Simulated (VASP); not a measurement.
# MgZrF6 (I4mm) in VASP: single point with PBEsol

Aim: the single point of MgZrF6 with PBEsol.

All numbers are computed with VASP 6.6.1; they aren't measurements. Logs are shortened: lines on timing, memory, paths and dates and some standing lists are left out, and cuts for length are marked.

### 1 The cell of the first run

Symmetry: I4mm, No. 107, tetragonal system. The conventional cell has a = 5.640 Å, b = 5.640 Å, c = 7.976 Å, α = 90.00°, β = 90.00°, γ = 90.00°. Mg (site symmetry 4mm) has 6 F at 1.98 to 2.35 Å within 2.6 Å. Within 2.2 Å of Zr (site symmetry 4mm) lie 6 F at 1.64 to 2.01 Å. F (site symmetry 4mm) has 1 Mg at 1.98 Å and 1 Zr at 2.01 Å within 2.6 Å. F (site symmetry 4mm) has 1 Zr at 1.64 Å within 2.2 Å. F (site symmetry m) has 1 Mg at 1.98 Å and 1 Zr at 2.01 Å and 1 F at 2.60 Å within 2.6 Å.

### 2 Single point, PBEsol (one atom moved)

INCAR reads:

```
PREC     = Accurate       # precision mode
ENCUT    = 840            # plane-wave cutoff, eV
EDIFF    = 1E-6           # SCF threshold, eV
ISMEAR   = 0              # smearing method
SIGMA    = 0.02           # smearing width, eV
LREAL    = False          # projectors in reciprocal space
LASPH    = True           # aspherical terms in the spheres
NELM     = 120            # most SCF steps
ALGO     = Normal         # electronic algorithm
ISIF     = 2              # what is computed and relaxed
LWAVE    = False          # write WAVECAR
LCHARG   = False          # write CHGCAR
GGA      = PS             # functional
NBANDS   = 42             # bands
GGA_COMPAT= False
```

KPOINTS reads:

```
regular mesh
0
Gamma
  6 6 6
```

POSCAR reads:

```
MgZrF6
1.0
    0.0000000000      3.9880165500      3.9880165500
    3.9880165500      0.0000000000      3.9880165500
    3.9880165500      3.9880165500      0.0000000000
Mg Zr F
1 1 6
Direct
    0.5000000000      0.5000000000      0.5000000000
    0.0000000000      0.0000000000      0.0000000000
    0.7476230800      0.2523769200      0.2523769200
    0.2053610670      0.7946389330      0.7946389330
    0.2523769200      0.7476230800      0.2523769200
    0.7476230800      0.2523769200      0.7476230800
    0.2523769200      0.2523769200      0.7476230800
    0.7476230800      0.7476230800      0.2523769200
```

Potentials or basis: VASP PAW PBE potentials, release 64 (Mg_sv, Zr_sv, F).

Command:

```
cat potpaw_PBE.64/Mg_sv/POTCAR potpaw_PBE.64/Zr_sv/POTCAR potpaw_PBE.64/F/POTCAR > POTCAR
mpirun -np 1 vasp_std > vasp.out
```

OUTCAR:

```text
PREC = Accurate
   ENCUT = 840
   EDIFF = 1E-6
   ISMEAR = 0
   LREAL = False
   LASPH = True
   NELM = 120
   ISIF = 2
   GGA = PS

 ion  position               nearest neighbor table
   1  0.500  0.500  0.500-   3 1.98   5 1.98   6 1.98   7 1.98   8 1.98
   2  0.000  0.000  0.000-   4 1.64   3 2.01   5 2.01   6 2.01   7 2.01   8 2.01
   3  0.748  0.252  0.252-   1 1.98   2 2.01
   4  0.205  0.795  0.795-   2 1.64
   5  0.252  0.748  0.252-   1 1.98   2 2.01
   6  0.748  0.252  0.748-   1 1.98   2 2.01
   7  0.252  0.252  0.748-   1 1.98   2 2.01
   8  0.748  0.748  0.252-   1 1.98   2 2.01

  LATTYP: Found a face centered cubic cell.
 ALAT       =     7.9760331000

  Lattice vectors:

 A1 = (   0.0000000000,   3.9880165500,   3.9880165500)
 A2 = (   3.9880165500,   0.0000000000,   3.9880165500)
 A3 = (   3.9880165500,   3.9880165500,   0.0000000000)

Analysis of symmetry for initial positions (statically):
=====================================================================
 Subroutine PRICEL returns:
 Original cell was already a primitive cell.

 Routine SETGRP: Setting up the symmetry group for a
 face centered cubic supercell.

 Subroutine GETGRP returns: Found  8 space group operations
 (whereof  8 operations were pure point group operations)
 out of a pool of 48 trial point group operations.

The static configuration has the point symmetry C_4v.

Analysis of symmetry for dynamics (positions and initial velocities):
=====================================================================
 Subroutine PRICEL returns:
 Original cell was already a primitive cell.

 Routine SETGRP: Setting up the symmetry group for a
 face centered cubic supercell.

 Subroutine GETGRP returns: Found  8 space group operations
 (whereof  8 operations were pure point group operations)
 out of a pool of 48 trial point group operations.

The dynamic configuration has the point symmetry C_4v.

 Subroutine INISYM returns: Found  8 space group operations
 (whereof  8 operations are pure point group operations),
 and found     1 'primitive' translations

----------------------------------------------------------------------------------------

                                     Primitive cell

  volume of cell :     126.8530

  direct lattice vectors                    reciprocal lattice vectors
     0.000000000  3.988016550  3.988016550    -0.125375608  0.125375608  0.125375608
     3.988016550  0.000000000  3.988016550     0.125375608 -0.125375608  0.125375608
     3.988016550  3.988016550  0.000000000     0.125375608  0.125375608 -0.125375608

  length of vectors
     5.639907092  5.639907092  5.639907092     0.217156923  0.217156923  0.217156923

  position of ions in fractional coordinates (direct lattice)
     0.500000000  0.500000000  0.500000000
     0.000000000  0.000000000  0.000000000
     0.747623080  0.252376920  0.252376920
     0.205361067  0.794638933  0.794638933
     0.252376920  0.747623080  0.252376920
     0.747623080  0.252376920  0.747623080
     0.252376920  0.252376920  0.747623080
     0.747623080  0.747623080  0.252376920

  ion indices of the primitive-cell ions
   primitive index   ion index
                 1           1
                 2           2
                 3           3
                 4           4
                 5           5
                 6           6
                 7           7
                 8           8

----------------------------------------------------------------------------------------

 KPOINTS: regular mesh

Automatic generation of k-mesh.
 Grid dimensions read from file:
 generate k-points for:    6    6    6

 Generating k-lattice:

  Cartesian coordinates                     Fractional coordinates (reciprocal lattice)
    -0.020895935  0.020895935  0.020895935     0.166666667  0.000000000  0.000000000
     0.020895935 -0.020895935  0.020895935     0.000000000  0.166666667  0.000000000
     0.020895935  0.020895935 -0.020895935     0.000000000  0.000000000  0.166666667

  Length of vectors
     0.036192821  0.036192821  0.036192821

  Shift w.r.t. Gamma in fractional coordinates (k-lattice)
     0.000000000  0.000000000  0.000000000

 Subroutine IBZKPT returns following result:
 ===========================================

 Found     30 irreducible k-points:

 Following reciprocal coordinates:
            Coordinates               Weight
  0.000000  0.000000  0.000000      1.000000
  0.166667  0.000000  0.000000      8.000000
  0.333333  0.000000  0.000000      8.000000
  0.500000  0.000000  0.000000      4.000000
  0.166667  0.166667  0.000000      4.000000
  0.000000  0.166667  0.166667      2.000000
[... 16 lines left out ...]
  0.500000  0.333333  0.166667      8.000000
  0.166667  0.500000  0.333333      8.000000
 [... further k-points ...]
   k-points           NKPTS =     30   k-points in BZ     NKDIM =     30   number of bands    NBANDS=     42
   number of dos      NEDOS =    301   number of ions     NIONS =      8
   total plane-waves  NPLWV = 157464
   dimension x,y,z NGX =    54 NGY =   54 NGZ =   54
   dimension x,y,z NGXF=   108 NGYF=  108 NGZF=  108
   ions per type =               1   1   6
   NGX,Y,Z   is equivalent  to a cutoff of  15.92, 15.92, 15.92 a.u.
   NGXF,Y,Z  is equivalent  to a cutoff of  31.83, 31.83, 31.83 a.u.
 SYSTEM =  unknown system
   PREC   = accura    normal or accurate (medium, high low for compatibility)
   ISTART =      0    job   : 0-new  1-cont  2-samecut
   ICHARG =      2    charge: 1-file 2-atom 10-const
   ISPIN  =      1    spin polarized calculation?
   LNONCOLLINEAR =      F non collinear calculations
   LSORBIT =      F    spin-orbit coupling
   LASPH  =      T    aspherical Exc in radial PAW
   ENCUT  =  840.0 eV  61.74 Ry    7.86 a.u.  13.33 13.33 13.33*2*pi/ulx,y,z
   NELM   =    120;   NELMIN=  2; NELMDL= -5     # of ELM steps
   EDIFF  = 0.1E-05   stopping-criterion for ELM
   LREAL  =      F    real-space projection
   EDIFFG = 0.1E-04   stopping-criterion for IOM
   NSW    =      0    number of steps for IOM
   IBRION =     -1    ionic relax: 0-MD 1-quasi-New 2-CG
   NFREE  =      0    steps in history (QN), initial steepest desc. (CG)
   ISIF   =      2    stress and relaxation
   ISYM   =      2    0-nonsym 1-usesym 2-fastsym
   POTIM  = 0.5000    time-step for ionic-motion
   TEBEG  =    0.0;   TEEND  =   0.0 temperature during run
   PSTRESS=    0.0 pullay stress
   NELECT =      64.0000    total number of electrons
   NUPDOWN=      -1.0000    fix difference up-down
   EMIN   =  10.00;   EMAX   =-10.00  energy-range for DOS
   EFERMI =   0.00;   METHOD = LEGACY
   ISMEAR =     0;   SIGMA  =   0.02  broadening in eV -4-tet -1-fermi 0-gaus
   EFERMI_NEDOS =   21; number of points for ismear=-14 and -15
   IALGO  =     38    algorithm
   IMIX   =      4    mixing-type and parameters
     AMIX     =   0.40;   BMIX     =  1.00
     AMIX_MAG =   1.60;   BMIX_MAG =  1.00
  volume/ion in A,a.u.               =      15.86       107.01
  Fermi-wavevector in a.u.,A,eV,Ry     =   1.303270  2.462824 23.109683  1.698514
  Thomas-Fermi vector in A             =   2.434284
   LORBIT       =      0    0 simple, 1 ext, 2 COOP (PROOUT), +10 PAW based schemes
   GGA     = PS    functional components
   LHFCALC =     F    Hartree Fock is set to
   AEXX    =    0.0000 exact exchange contribution
   IVDW    =     0    specifies the selected vdW correction
   LEPSILON=     F    determine dielectric tensor
   LRPA    =     F    only Hartree local field effects (RPA)
 non-spin polarized calculation
 Gauss-broadening in eV      SIGMA  =   0.02
  energy-cutoff  :      840.00
  volume of cell :      126.85
 maximum number of plane-waves:      7046
 NGX is ok and might be reduce to    54
   NGX = 27   NGY = 27   NGZ = 27

 number of electron      64.0000003 magnetization

 Free energy of the ion-electron system (eV)
  ---------------------------------------------------
  ext. energy  EPLUGINS =         0.00000000
  ---------------------------------------------------
  free energy    TOTEN  =       -49.94992119 eV

  energy without entropy =      -49.94992119  energy(sigma->0) =      -49.94992119

 E-fermi :  -2.4960     XC(G=0):  -8.2550

 val. band max:       -2.7496532651   @ k =   0.0000   0.0000   0.0000
 cond. band min:       4.4068441215   @ k =   0.0000   0.0000   0.0000
 fundamental gap:      7.1564973866
 Fermi energy:        -2.4959601019

 k-point     1 :       0.0000    0.0000    0.0000
  band No.  band energies     occupation
      1     -73.3065      2.00000
      2     -48.3172      2.00000
      3     -40.2925      2.00000
      4     -40.2541      2.00000
      5     -40.2541      2.00000
      6     -29.5753      2.00000
[... 34 lines left out ...]
     41      11.4137      0.00000
     42      11.4137      0.00000

 k-point     2 :       0.1667    0.0000    0.0000
  band No.  band energies     occupation
      1     -73.3065      2.00000
      2     -48.3172      2.00000
      3     -40.2925      2.00000
      4     -40.2541      2.00000
      5     -40.2541      2.00000
      6     -29.5758      2.00000
[... 34 lines left out ...]
     41      11.2603      0.00000
     42      11.4341      0.00000

 k-point     3 :       0.3333    0.0000    0.0000
  band No.  band energies     occupation
      1     -73.3065      2.00000
      2     -48.3172      2.00000
      3     -40.2925      2.00000
      4     -40.2541      2.00000
      5     -40.2541      2.00000
      6     -29.5769      2.00000
[... 897 lines left out ...]
      4     -40.2541      2.00000
      5     -40.2541      2.00000
      6     -29.5768      2.00000
[... 34 lines left out ...]
     41      10.8794      0.00000
     42      10.9582      0.00000

 k-point    24 :       0.1667    0.5000    0.3333
  band No.  band energies     occupation
      1     -73.3065      2.00000
      2     -48.3172      2.00000
      3     -40.2925      2.00000
      4     -40.2541      2.00000
      5     -40.2541      2.00000
      6     -29.5778      2.00000
[... 34 lines left out ...]
     41      11.0993      0.00000
     42      11.2311      0.00000

 [... further k-points ...]

------------------------ aborting loop because EDIFF is reached ----------------------------------------

  FORCE on cell =-STRESS in cart. coord.  units (eV):
  Direction    XX          YY          ZZ          XY          YZ          ZX
  --------------------------------------------------------------------------------------
  -------------------------------------------------------------------------------------
  Total       26.5530379      1.5725025      1.5725025      0.0000000      0.0000000     -0.0000000
  in kB      335.3697955     19.8609979     19.8609979      0.0000000      0.0000000     -0.0000000
  external PRESSURE =     125.0305971 kB  Pullay stress =       0.0000000 kB

 VOLUME and BASIS-vectors are now :
 -----------------------------------------------------------------------------
  energy-cutoff  :      840.00
  volume of cell :      126.85
      direct lattice vectors                 reciprocal lattice vectors
     0.000000000  3.988016550  3.988016550    -0.125375608  0.125375608  0.125375608
     3.988016550  0.000000000  3.988016550     0.125375608 -0.125375608  0.125375608
     3.988016550  3.988016550  0.000000000     0.125375608  0.125375608 -0.125375608

 POSITION                                       TOTAL-FORCE (eV/Angst)
 -----------------------------------------------------------------------------------
      3.98802      3.98802      3.98802        -0.531455      0.000000      0.000000
      0.00000      0.00000      0.00000        13.690379      0.000000      0.000000
      2.01297      3.98802      3.98802         1.248151      0.000000      0.000000
      6.33807      3.98802      3.98802       -15.451007      0.000000      0.000000
      3.98802      2.01297      3.98802         0.260983      0.643343      0.000000
      3.98802      5.96307      3.98802         0.260983     -0.643343      0.000000
      3.98802      3.98802      2.01297         0.260983      0.000000      0.643343
      3.98802      3.98802      5.96307         0.260983      0.000000     -0.643343
 -----------------------------------------------------------------------------------
    total drift:                               -0.001104     -0.000000     -0.000000

  FREE ENERGIE OF THE ION-ELECTRON SYSTEM (eV)
  ---------------------------------------------------
  free  energy   TOTEN  =       -49.9499211870 eV

  energy  without entropy=      -49.9499211870  energy(sigma->0) =      -49.94992119
```

Run time: 11 min. Hardware: 1 thread of AMD EPYC 7R43 (Zen 3), shared host; peak memory 0.51 GiB.

Results:

| Item | Value |
| --- | --- |
| Free energy | -49.9499 eV |
| Pressure | 12.5 GPa |
| Largest force | 15.451 eV/Å |
| Band gap on the k mesh | 7.16 eV |

Forces in eV/Å, atoms in the order of the input:
```
Mg   -0.531   0.000   0.000
Zr   13.690   0.000   0.000
F     1.248   0.000   0.000
F   -15.451   0.000   0.000
F     0.261   0.643   0.000
F     0.261  -0.643   0.000
F     0.261   0.000   0.643
F     0.261   0.000  -0.643
```

Levels at points of the mesh, in eV from the valence-band top:
| k point | band 29 | band 30 | band 31 | band 32 | band 33 | band 34 | band 35 | band 36 |
| --- | --- | --- | --- | --- | --- | --- | --- | --- |
| (0.00, 0.00, 0.00) | -0.62 | -0.04 | 0.00 | 0.00 | 7.16 | 7.43 | 7.87 | 7.87 |
| (0.50, 0.00, 0.00) | -0.46 | -0.44 | -0.26 | -0.19 | 7.27 | 7.93 | 8.02 | 9.56 |
| (0.50, 0.50, 0.00) | -0.92 | -0.62 | -0.60 | 0.00 | 7.40 | 7.90 | 8.09 | 9.16 |
| (0.00, 0.50, 0.50) | -0.71 | -0.61 | -0.61 | -0.04 | 7.17 | 8.11 | 8.11 | 9.24 |

Caveat: the cell differs from its parent crystal (one atom moved); the stress differs along the axes, from 2 to 34 GPa; the PAW data sets were made with another functional, which shifts forces and pressure a little. A k mesh can miss the band edges.
